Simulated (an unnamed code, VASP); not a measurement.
# Cross-check of AlCo between VASP and the unnamed code

Wanted: the spread between two codes on one cell, functional and k mesh. The cell is taken from a series of runs on this material, whose earlier steps may have relaxed, scaled, displaced or heated it; both programs get it as it stands.

Program: the unnamed code. Level of theory: plane waves, with VASP 6.6.1 beside it; LDA. Results are calculated unless marked as measured.

**1. The structure**

The structure is cubic, space group Pm-3m (No. 221). Conventional cell: a = 2.848 Å, b = 2.848 Å, c = 2.848 Å, α = 90.00°, β = 90.00°, γ = 90.00°. Nearest to Al lie 8 Co at 2.47 Å. Nearest to Co lie 8 Al at 2.47 Å. Farther neighbours are not listed.

**2. The unnamed code: single point, LDA**

The unnamed code runs on its PAW soft_1 files.

A single point takes one fixed geometry, so differences don't come from the geometry; what else differs is listed under the comparison.

input.yaml reads:

```yaml
crystal:
  lattice:
    - [2.8481193659, 0.0, 0.0]
    - [0.0, 2.8481193659, 0.0]
    - [0.0, 0.0, 2.8481193659]
  atoms:
    - { symbol: Al, position: [0.0, 0.0, 0.0] }
    - { symbol: Co, position: [0.5, 0.5, 0.5] }
kpoints:
  mp_grid: { grid: [16, 16, 16] }
hamiltonian:
  xc: lda
  pseudopotentials: { kind: paw, paw: { folder: soft_1 }, xc_functional: pbe }
scf:
  occupations: { method: methfessel_paxton, width: 0.2 }
output:
  forces: true
  stress: true
  eigenvalues: true
```

Command:

```bash
$ dft run input.yaml --threads 4 --pin off --max-ram 10240MiB --backend cpu --events-out ev --progress --plain --runs-dir out
```

Numbers of over 12 decimals in the logs are rounded to 6 here.

Log:

```text
Engine: dft, aarch64-unknown-linux-gnu
Pseudopotentials: kind: paw
Pseudopotential: Al, paw, valence charge 3, recommended cutoff 420 eV (normal), soft_1/Al.paw
Pseudopotential: Co, paw, valence charge 17, recommended cutoff 420 eV (normal), soft_1/Co.paw
Functional definition: SPW92
  exchange = slater_x
  correlation = pw_c
Crystal: 2 atoms, lattice volume = 23.103 Å³
Basis set: ecut = 420 eV, 461 PW (Γ)
Bands: 14, of which v1, the nominal top of the filled ones, is band 10 counted from 1 (9 counted from 0)
Symmetry: 48 space group operations
Space group: Pm-3m (ITA 221), of the structure as read, at distance tolerance 2.8e-5 Å
k-points: 165 of 4096
Non-local potential: Al, projectors of the file, l = 0: 2, l = 1: 2, l = 2: 1
Non-local potential: Co, projectors of the file, l = 0: 3, l = 1: 2, l = 2: 3, l = 3: 1
PAW form: soft (Blöchl's): semilocal exchange-correlation on the pseudo side does not see the compensation charge
PAW frozen core: Al, regenerated for the run's functional, and the local potential with it (the file was generated under x = pbe(κ = 0.804, μ = 0.219515), c = pbe(β = 0.066725))
PAW frozen core: Co, regenerated for the run's functional, and the local potential with it (the file was generated under x = pbe(κ = 0.804, μ = 0.219515), c = pbe(β = 0.066725))
PAW one-centre angular grid: Al, 110 points (default); XC on 64 Gauss nodes
PAW one-centre angular grid: Co, 590 points (default); XC on 64 Gauss nodes
Initial density: superposition of atomic densities (chi_scale 0.1, normalization cell, long waves kept (reshape's long-wave potential 0.00 eV rms))
Initial wavefunctions: pseudopotential atomic-orbital guess
Functional: x = slater, c = lda
SCF iter   1: F=—  HF=-5577.235054 eV  |F-HF|=—  |Δ(HF+E_count)|=         —  Δρ=8.01e-2  dr2=1.33e0  ethr=3.10e-3  ⟨swp⟩=4.0  Hψ=10563  notcnv=0
preconditioner: auto → none  [metal: Δε(μ)=0.013 eV  Ē_g=8.518 eV  σ=0.200 eV  W_gap=0.06  n_scr=6 (ndim 8)  ℏωp=26.8 eV  f_vac=0.000  D(μ)=0.99/eV (n_scr^D=6)  sad-step TF]
SCF iter   2: F=—  HF=-5577.196292 eV  |F-HF|=—  |Δ(HF+E_count)|=   3.88e-2  S|Δr|=    0.00e0  Δρ=8.43e-2  dr2=1.47e0  ethr=3.10e-3  ⟨swp⟩=1.0  Hψ=3630  notcnv=0  defer=1
SCF iter   3: F=—  HF=-5576.964614 eV  |F-HF|=—  |Δ(HF+E_count)|=   2.32e-1  S|Δr|=    0.00e0  Δρ=1.40e-2  dr2=4.03e-2  ethr=3.10e-3  ⟨swp⟩=2.7  Hψ=3806  notcnv=0  defer=1
SCF iter   4: F=—  HF=-5576.955708 eV  |F-HF|=—  |Δ(HF+E_count)|=   8.91e-3  S|Δr|=    0.00e0  Δρ=3.53e-3  dr2=2.14e-3  ethr=2.01e-4  ⟨swp⟩=1.1  Hψ=3540  notcnv=0  defer=5
SCF iter   5: F=—  HF=-5576.955256 eV  |F-HF|=—  |Δ(HF+E_count)|=   4.52e-4  S|Δr|=    0.00e0  Δρ=2.39e-4  dr2=1.15e-5  ethr=1.07e-5  ⟨swp⟩=1.7  Hψ=2796  notcnv=0  defer=5
SCF iter   6: F=—  HF=-5576.955245 eV  |F-HF|=—  |Δ(HF+E_count)|=   1.07e-5  S|Δr|=    0.00e0  Δρ=1.60e-5  dr2=3.96e-8  ethr=5.00e-10  ⟨swp⟩=4.3  Hψ=12702  notcnv=0
SCF iter   7: F=-5576.955245 eV  HF=-5576.955245 eV  |F-HF|=6.76e-10  |Δ(HF+E_count)|=   4.07e-8  S|Δr|=    0.00e0  Δρ=1.88e-6  dr2=9.40e-10  ethr=1.98e-10  ⟨swp⟩=1.7  Hψ=7118  notcnv=0
SCF 1 converged in 7 iterations: F = -5576.955245 eV  dr2 = 9.40e-10
  greatest PAW one-centre occupation: 1.001 electrons in one spin orbital (limit 2), on the Co atom at site 1 (counted from 0), in its partial waves of l = 1
SCF converged after 7 iterations
Stability not checked: this state was not tested for a lower state beside it, because cold or Methfessel-Paxton smearing, or corrected tetrahedra, fill the levels in a way that the test cannot read (fill_not_monotonic; see scf.lower_state_search)
Free energy (F): -5576.955245 eV
Harris-Foulkes:  -5576.955245 eV  (|F-HF|=6.76e-10)
Internal energy: -5576.956637 eV  (E = F + TS)
E sigma→0 (E₀):  -5576.955593 eV
Entropy (-TS):   0.001392 eV (0.696 meV/atom)
Fermi energy:    14.170603 eV
--- Per-component energies (eV) ---
  E_band       = -286.185318
  E_kinetic    = 322.451415
  E_local      = -3495.552513  (includes V_loc(G=0)·N_el)
  E_nonlocal   = 453.081858
  E_hartree    = 1576.708039
  E_xc         = -131.369358
  E_vxc        = -150.902804  (∫ρ·V_xc dr)
  E_paw        = -1958.577559  (= ΣΔE_a)
  E_vpaw       = -568.678026  (= ΣTr[D̂ρ^β])
  E_aug_tail   = -0.000064  (compensation charges beyond the density's cutoff)
  E_ewald      = -2344.172422
  E_core_change = 0.473968  (= ΣΔE_core)
  E_smearing   = 0.001392  (= −TS)
  E_closure    = -0.000000  (closes the sum)
  Σ components = -5576.955245   (vs F -5576.955245, Δ=0.00e0)
--- Forces (eV/Å), atoms counted from 1 ---
  atom   1  Al    -0.00000000    -0.00000000    -0.00000000
  atom   2  Co     0.00000000    -0.00000000    -0.00000000
  max |Σ_I F_I| component: 4.63e-29 eV/Å
--- Stress (GPa, compression-positive) ---
      -10.669057       0.000000       0.000000
        0.000000     -10.669057       0.000000
       -0.000000       0.000000     -10.669057
  P = ⅓ Tr σ = -10.6691 GPa (-106.691 kbar)
--- Band table (eV; the first three rows and the last of 165) ---
  k-point 0: bands = [... 6 lower, 11.1598, 13.3610, 13.3610, 13.3610, 20.0961, 20.0961, 20.0961, 22.9565]
  k-point 1: bands = [... 6 lower, 11.1803, 13.3199, 13.3199, 13.3654, 19.3690, 20.2000, 20.2000, 22.9461]
  k-point 2: bands = [... 6 lower, 11.2393, 13.2070, 13.2070, 13.3778, 18.0540, 20.5020, 20.5020, 22.9151]
  k-point 164: bands = [... 6 lower, 10.2416, 13.9348, 13.9348, 16.5535, 16.5535, 16.5535, 18.1870, 19.5846]
```

Wall time 1.6 s (4 threads of Arm Neoverse N1, shared host); peak memory 0.33 GiB.

Reading the cycles: dr2 is the Hartree energy of the density residual (eV), the measure of convergence; HF is the Harris–Foulkes estimate of the energy, which meets the free energy F at convergence.

The run ends at a pressure of -10.67 GPa.

**3. VASP: single point, LDA**

The same cell, functional (in two slightly different forms), mesh and smearing now go to VASP, with its own data sets.

Lines of VASP's logs that name or quote its potential files are left out.

INCAR reads:

```
SYSTEM = AlCo
PREC = Accurate
ENCUT = 600
EDIFF = 1E-06
NELM = 120
ISMEAR = 1
SIGMA = 0.2
LREAL = .FALSE.
ALGO = Normal
GGA = PW92
NBANDS = 12
LASPH = .TRUE.
LORBIT = 11
LWAVE = .FALSE.
LCHARG = .FALSE.
ISIF = 2
GGA_COMPAT = .FALSE.
```

POSCAR reads:

```
AlCo
1.0
    2.8481193659      0.0000000000      0.0000000000
    0.0000000000      2.8481193659      0.0000000000
    0.0000000000      0.0000000000      2.8481193659
Al Co
1 1
Direct
    0.0000000000      0.0000000000      0.0000000000
    0.5000000000      0.5000000000      0.5000000000
```

KPOINTS reads:

```
Automatic mesh
0
Gamma
16 16 16
0 0 0
```

PAW data sets: Al and Co (LDA family, release 64).

Command:

```bash
$ mpirun -np 1 vasp_std
```

Log:

```text
[banner, memory and clock lines left out]
running    1 mpi-ranks, on    1 nodes
 distrk:  each k-point on    1 cores,    1 groups
 distr:  one band on    1 cores,    1 groups

 POSCAR found type information on POSCAR AlCo
 POSCAR found :  2 types and       2 ions
|                                                                             |
|               ----> ADVICE to this user running VASP <----                  |
|                                                                             |
|     You enforced a specific xc type in the INCAR file but a different       |
|     [... a line on the potential file left out ...]
|     I HOPE YOU KNOW WHAT YOU ARE DOING!                                     |
|                                                                             |

 LDA part: xc-table for (Slater(with rela. corr.)+PW92), standard interpolation
 POSCAR, INCAR and KPOINTS ok, starting setup
 FFT: planning ... GRIDC
 FFT: planning ... GRID_SOFT
 FFT: planning ... GRID
 WAVECAR not read
 entering main loop
       N       E                     dE             d eps       ncg     rms          rms(c)
DAV:   1     0.394982786672E+02    0.39498E+02   -0.58876E+03  3984   0.120E+03
DAV:   2    -0.134226475307E+02   -0.52921E+02   -0.48738E+02  4036   0.192E+02
DAV:   3    -0.152461236593E+02   -0.18235E+01   -0.18042E+01  4712   0.422E+01
DAV:   4    -0.152732953056E+02   -0.27172E-01   -0.27161E-01  4496   0.460E+00
DAV:   5    -0.152741485117E+02   -0.85321E-03   -0.85318E-03  4760   0.915E-01    0.123E+01
DAV:   6    -0.179463146258E+02   -0.26722E+01   -0.59516E+01  4396   0.106E+02    0.176E+01
DAV:   7    -0.137074633397E+02    0.42389E+01   -0.28315E+01  4432   0.682E+01    0.191E+00
DAV:   8    -0.136705565900E+02    0.36907E-01   -0.19823E-01  4348   0.359E+00    0.113E+00
DAV:   9    -0.136568254268E+02    0.13731E-01   -0.18877E-02  5384   0.170E+00    0.318E-01
DAV:  10    -0.136562404492E+02    0.58498E-03   -0.49627E-04  4564   0.186E-01    0.131E-01
DAV:  11    -0.136562269523E+02    0.13497E-04   -0.13256E-05  4684   0.344E-02    0.854E-03
DAV:  12    -0.136562257911E+02    0.11612E-05   -0.84318E-07  3180   0.846E-03    0.518E-03
DAV:  13    -0.136562257148E+02    0.76367E-07   -0.22286E-07  2316   0.371E-03
   1 F= -.13656226E+02 E0= -.13656685E+02  d E =0.137899E-02
```

From OUTCAR (step 3):

```text
ion  position               nearest neighbor table
   1  0.000  0.000  0.000-   2 2.47   2 2.47   2 2.47   2 2.47   2 2.47   2 2.47   2 2.47   2 2.47

  LATTYP: Found a simple cubic cell.
 ALAT       =     2.8481193659

 Subroutine GETGRP returns: Found 48 space group operations
 (whereof 48 operations were pure point group operations)

The static configuration has the point symmetry O_h .

 Found    165 irreducible k-points:

   k-points           NKPTS =    165   k-points in BZ     NKDIM =    165   number of bands    NBANDS=     12

   dimension x,y,z NGX =    24 NGY =   24 NGZ =   24
   dimension x,y,z NGXF=    48 NGYF=   48 NGZF=   48

   ENCUT  =  600.0 eV  44.10 Ry    6.64 a.u.   5.69  5.69  5.69*2*pi/ulx,y,z

   NELECT =      12.0000    total number of electrons

 k-points in reciprocal lattice and weights: Automatic mesh
   0.00000000  0.00000000  0.00000000       0.000
   0.06250000  0.00000000  0.00000000       0.001
   0.12500000  0.00000000  0.00000000       0.001
   0.18750000  0.00000000  0.00000000       0.001
   0.25000000  0.00000000  0.00000000       0.001
   0.31250000  0.00000000  0.00000000       0.001
   0.37500000  0.00000000  0.00000000       0.001
   0.43750000  0.00000000  0.00000000       0.001
   0.50000000  0.00000000  0.00000000       0.001
[...]
0.50000000  0.50000000  0.43750000       0.001
   0.50000000  0.50000000  0.50000000       0.000

 average (electrostatic) potential at core
       1 -67.5465       2 -77.6726

 E-fermi :  10.3280

 k-point     1 :       0.0000    0.0000    0.0000
  band No.  band energies     occupation
    ...
      2       7.3323      2.00000
      3       7.3323      2.00000
      4       9.5151      2.00000
      5       9.5151      2.00000
      6       9.5151      2.00000
      7      16.2771      0.00000
      8      16.2771      0.00000
      9      16.2771      0.00000
     10      19.1611      0.00000
     11      19.1611      0.00000
    ...

 k-point     2 :       0.0625    0.0000    0.0000
  band No.  band energies     occupation
    ...
      2       7.3268      2.00000
      3       7.3526      2.00000
      4       9.4743      2.00000
      5       9.4743      2.00000
      6       9.5193      2.00000
      7      15.5490      0.00000
      8      16.3812      0.00000
      9      16.3812      0.00000
     10      19.1513      0.00000
     11      19.8325      0.00000
    ...

 k-point     3 :       0.1250    0.0000    0.0000
  band No.  band energies     occupation
    ...
      2       7.2946      2.00000
      3       7.4111      2.00000
      4       9.3623      2.00000
      5       9.3623      2.00000
      6       9.5316      2.00000
      7      14.2308     -0.00000
      8      16.6835      0.00000
      9      16.6835      0.00000
     10      19.1222      0.00000
     11      20.9559      0.00000
    ...

  Total       -1.5235184     -1.5235184     -1.5235184     -0.0000000     -0.0000000     -0.0000000
  in kB     -105.6534634   -105.6534634   -105.6534634     -0.0000000     -0.0000000     -0.0000000
  external PRESSURE =    -105.6534634 kB  Pullay stress =       0.0000000 kB

  energy-cutoff  :      600.00
  volume of cell :       23.10
      direct lattice vectors                 reciprocal lattice vectors
     2.848119366  0.000000000  0.000000000     0.351108880  0.000000000  0.000000000
     0.000000000  2.848119366  0.000000000     0.000000000  0.351108880  0.000000000
     0.000000000  0.000000000  2.848119366     0.000000000  0.000000000  0.351108880

 POSITION                                       TOTAL-FORCE (eV/Angst)
 -----------------------------------------------------------------------------------
      0.00000      0.00000      0.00000         0.000000      0.000000      0.000000
      1.42406      1.42406      1.42406         0.000000      0.000000      0.000000
 -----------------------------------------------------------------------------------
    total drift:                                0.000000     -0.000000     -0.000000

  FREE ENERGIE OF THE ION-ELECTRON SYSTEM (eV)
  ---------------------------------------------------
  free  energy   TOTEN  =       -13.6562257148 eV

  energy  without entropy=      -13.6576047064  energy(sigma->0) =      -13.65668538

 total charge
# of ion       s       p       d       tot
------------------------------------------
    1        0.400   0.434   0.000   0.833
    2        0.437   0.504   7.538   8.479
--------------------------------------------------
tot          0.837   0.938   7.538   9.312

[... 3 further parts left out ...]
```

This run has no spin polarisation, so a moment on Co, if there is one, isn't seen.

**4. Comparison**

Known differences besides the potentials themselves: the data sets hold 20 valence electrons in the unnamed code (on its PAW soft_1 files) and 12 in VASP; the cutoff is 420 eV in the unnamed code and 600 eV in VASP; VASP's log shows a relativistic correction to its local exchange, the unnamed code's none. Total energies have different zeros and are not compared.

The two programs side by side:

```csv
quantity,unnamed code,VASP,difference
pressure (GPa),-10.67,-10.57,-0.10
```

**5. Summary of results**

| Property | Result |
| --- | --- |
| difference in pressure (single point, LDA) | -0.10 GPa |

**Reading.** The difference in pressure is -0.10 GPa (single point, LDA), within the 1 GPa picked in this series as the mark of a large difference. The data sets hold unlike numbers of valence electrons (20 in the unnamed code and 12 in VASP), so part of the differences may come from the potentials. How closely two codes agree says nothing of how well the functional describes the real material.

[Lines on the potential files, build, host, timing and source positions are cut from VASP's logs without a mark.]

[Logs are printed without paths, hosts, clocks, repeated set-up lines and the standing remarks that a program may print on its own settings, such as how far it seeks lower states.]

[Hosts, paths, dates, database ids (printed as entryN), source tags and the programs' standing remarks are cut or masked in the printed files.]

[VASP runs that did not converge can be left out without a line of their own.]
